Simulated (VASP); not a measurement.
# ZrO2: O into a neighbouring O vacancy, part 7 of 7

How hard is this move in ZrO2: O into a neighbouring O vacancy? Both ends are relaxed first, then a band of images between them. The start is a cell from a database of measured crystal structures.

VASP 6.6.1; PBEsol; plane waves and PAW (Zr_sv, O).

So far. Step 3 (Relax the start): The run ended after 26 ionic steps, 2.716 eV below its first step, once the forces on the free atoms met EDIFFG = -0.05. Step 4 (Relax the end): The run ended after 20 ionic steps, 2.857 eV below its first step, once the forces on the free atoms met EDIFFG = -0.05.

### Step 5. Nudged elastic band (continued)

Parts of OUTCAR (step 5):

```text
NELECT = 376

 ion  position               nearest neighbor table
   1  0.586  0.488  0.387-  41 1.98  23 2.01  44 2.08  28 2.10  32 2.11  36 2.17  12 3.29   5 3.35
                             9 3.38  13 3.43   7 3.56  10 3.63  14 3.76  15 3.87   8 3.90
   2  0.077  0.990  0.362-  17 2.02  22 2.06  29 2.16  33 2.16  37 2.18  45 2.24  40 2.25  11 3.32
                             6 3.34  14 3.36  13 3.43   8 3.45  10 3.47   9 3.58   5 3.86
   3  0.085  0.493  0.869-  18 2.05  21 2.11  38 2.15  34 2.16  30 2.17  46 2.24  43 2.25  10 3.31
                            15 3.40   7 3.41  16 3.42   5 3.46  11 3.49  12 3.56
   4  0.586  0.993  0.867-  19 2.05  20 2.06  35 2.14  31 2.16  39 2.19  47 2.24  42 2.25   9 3.32
                             6 3.40  15 3.40  16 3.44   8 3.46  12 3.49  11 3.54  14 3.89
   5  0.877  0.761  0.847-  17 2.04  20 2.06  25 2.14  38 2.17  32 2.18  43 2.24  44 2.28  13 3.33
                             1 3.35  10 3.42   3 3.46   9 3.47  16 3.50  15 3.59   2 3.86
   6  0.366  0.238  0.820-  21 2.05  33 2.07  39 2.10  24 2.11  45 2.15  42 2.20  10 3.34   2 3.34
                             9 3.37   4 3.40  15 3.42  16 3.47  14 3.55
   7  0.367  0.755  0.337-  22 2.02  19 2.06  27 2.17  36 2.17  34 2.18  46 2.20  41 2.56  15 3.33
                            11 3.39   3 3.41  12 3.45  13 3.51  14 3.56   1 3.56
   8  0.876  0.262  0.342-  18 2.05  23 2.09  26 2.13  35 2.18  37 2.18  40 2.23  47 2.23  16 3.29
                            11 3.40   2 3.45  13 3.45  12 3.46   4 3.46  14 3.47   1 3.90
   9  0.414  0.507  0.637-  31 2.04  24 2.12  20 2.13  40 2.15  44 2.20  36 2.25  33 2.26   4 3.32
                             6 3.37   1 3.38  13 3.46   5 3.47  15 3.52   2 3.58  14 3.83  16 3.88
  10  0.924  0.011  0.640-  25 2.03  30 2.03  21 2.12  45 2.16  32 2.19  37 2.27  41 2.80   3 3.31
                             6 3.34   5 3.42  16 3.44   2 3.47  14 3.56   1 3.63
  11  0.914  0.507  0.132-  26 2.06  29 2.06  22 2.15  42 2.16  46 2.18  35 2.23  38 2.25   2 3.32
                             7 3.39   8 3.40  13 3.43  15 3.44   3 3.49   4 3.54
  12  0.413  0.009  0.130-  27 2.06  28 2.07  43 2.12  47 2.16  23 2.18  39 2.25  34 2.28   1 3.29
                            14 3.39  16 3.42   7 3.45   8 3.46   4 3.49   3 3.56
  13  0.125  0.248  0.162-  25 2.07  28 2.07  46 2.13  17 2.15  40 2.18  35 2.23  36 2.26   5 3.33
[...]
46  0.119  0.466  0.104-  13 2.13  11 2.18   7 2.20   3 2.24
  47  0.619  0.973  0.105-  14 2.06  12 2.16   8 2.23   4 2.24

  tangential force (eV/A)        -0.586461
  left and right image   0.597457  0.590721 A

  tangential force (eV/A)        -0.570679
  left and right image   0.601957  0.594884 A

 E-fermi :   6.0016

 k-point     1 :       0.0000    0.0000    0.0000
  band No.  band energies     occupation
    ...
    184       5.1743      2.00000
    185       5.2100      2.00000
    186       5.2908      2.00000
    187       5.4565      2.00000
    188       5.6253      2.00000
    189       9.3650      0.00000
    190       9.5747      0.00000
    191       9.6489      0.00000
    192       9.7654      0.00000
    193       9.8329      0.00000
    ...

 POSITION                                       TOTAL-FORCE (eV/Angst)
 -----------------------------------------------------------------------------------
      0.88271      2.54249      3.55401         0.053440     -0.013536      0.024870
      5.89072     -2.86422      3.64566         0.008133     -0.019205     -0.018489
      6.80908      2.37784     -1.53704        -0.044575      0.026469     -0.017158
      5.90981      2.38356      3.69791        -0.029091      0.003485      0.000665
      3.05238      5.00434      4.12976        -0.019452      0.026837     -0.006011
      3.65439      4.92105     -1.13491        -0.017164     -0.016746     -0.020995
      2.95889     -0.24104      4.11523         0.016142     -0.008130     -0.010122
     -2.10745      4.98006      4.15097         0.018675     -0.021782      0.016293
      3.49735      2.81130      1.46649         0.003812      0.017846     -0.030371
     -1.64493      8.12897      1.59428        -0.061512     -0.052844     -0.086200
     -2.55858      2.82432      6.76603        -0.000350     -0.029204     -0.010502
     -1.69161      2.76880      1.52450         0.015245     -0.017227      0.022122
      1.28481      0.21774      1.07939        -0.010539     -0.018732     -0.013906
      0.35024      0.10348      6.45354         0.072475     -0.004271     -0.007996
      1.16716      5.46820      1.08760        -0.025865      0.001918      0.011076
      6.35260      0.21392      1.03962        -0.011819      0.008699     -0.000170
      4.75360     -4.33267      4.41336        -0.024657      0.019044      0.005205
      5.61497      0.86489     -0.86166        -0.002250     -0.005167     -0.002654
      4.65321      0.92164      4.42572        -0.005081     -0.008051     -0.003119
      4.25345      3.53170      3.32983        -0.014125      0.028783     -0.031895
      5.10697      3.65704     -1.87311        -0.039216     -0.026212     -0.036988
      4.18710     -1.72404      3.40203        -0.011336     -0.044557      0.000502
     -0.94455      3.37424      3.48392         0.008890     -0.071217      0.062176
      4.63608      4.40154      0.64188         0.035384      0.020077     -0.041244
[...]
-----------------------------------------------------------------------------------
    total drift:                                0.010899      0.023133      0.021117

  FREE ENERGIE OF THE ION-ELECTRON SYSTEM (eV)
  ---------------------------------------------------
  free  energy   TOTEN  =      -487.3788160295 eV

  energy  without entropy=     -487.3788160295  energy(sigma->0) =     -487.37881603

  tangential force (eV/A)        -0.557831
  left and right image   0.606111  0.598982 A

[... 6 parts as in an earlier step ...]

[... 7 further parts left out ...]
```

The path, image by image:

```tsv
image	path (A)	energy (eV)	O41: x, y, z (Å)
0	0.000	0.0000	1.626, 1.315, 5.217
1	0.606	0.2231	1.298, 1.112, 4.975
2	1.205	0.6629	0.832, 0.954, 4.748
3	1.796	0.9304	0.318, 0.909, 4.616
4	2.381	0.8407	-0.154, 0.881, 4.511
```

This step gave:

| Item | Value |
| --- | --- |
| electronic cycles | 129 |
| path length (all atoms, rigid shifts included) | 2.381 Å |
| barrier | 0.9304 eV |
| barrier in the reverse direction | 0.08968 eV |
| barrier from a spline through the images | 0.9310 eV |
| reaction energy | 0.8407 eV |

What the program prints for this run, and its count of cycles, belong to image 1; the force that counts for the threshold is the band's, across the path.

### Step 6. Results

```
hop                                            : O into a neighbouring O vacancy
barrier                                        : 0.930 eV
barrier in the reverse direction               : 0.0897 eV
barrier from a spline through the images       : 0.931 eV
reaction energy                                : 0.841 eV
path length (all atoms, rigid shifts included) : 2.38 Å
```

**Reading.** The barrier is 0.93 eV forwards and 0.09 eV backwards. With an attempt frequency of 10¹³ per second, taken as a typical value, this barrier gives about 10^-3 hops a second at 300 K. No image climbs, so the saddle may lie somewhat above the highest image. The band met its force threshold after 13 steps. Cell and mesh are small and were not tested. The band started on a straight line, so other routes may lie lower.

Wall times in the study that this comes from, which may hold more runs than are used here (VASP, PBEsol), all on 6 MPI ranks of Intel Xeon 6975P-C (Granite Rapids), shared host:

| run | formula | atoms | charge | k-mesh | cutoff | runs | wall time |
| --- | --- | --- | --- | --- | --- | --- | --- |
| cell relaxation | ZrO2 | 12 | 0 | 3×3×3 | 520 eV | 1 | 32 s |
| relaxation of atoms | Zr16O31 | 47 | +2 | 2×2×2 | 400 eV | 2 | 23 to 25 min each |
| nudged elastic band | Zr16O31 | 47 | +2 | 2×2×2 | 400 eV | 1 | 28 min |

[Lines on the potential files, build, host, timing and source positions are cut from VASP's logs without a mark.]

[Logs are printed without paths, hosts, clocks, repeated set-up lines and the standing remarks that a program may print on its own settings, such as how far it seeks lower states.]

[Hosts, paths, dates, database ids (printed as entryN), source tags and the programs' standing remarks are cut or masked in the printed files.]

[Runs that stopped without an error message from VASP are left out.]
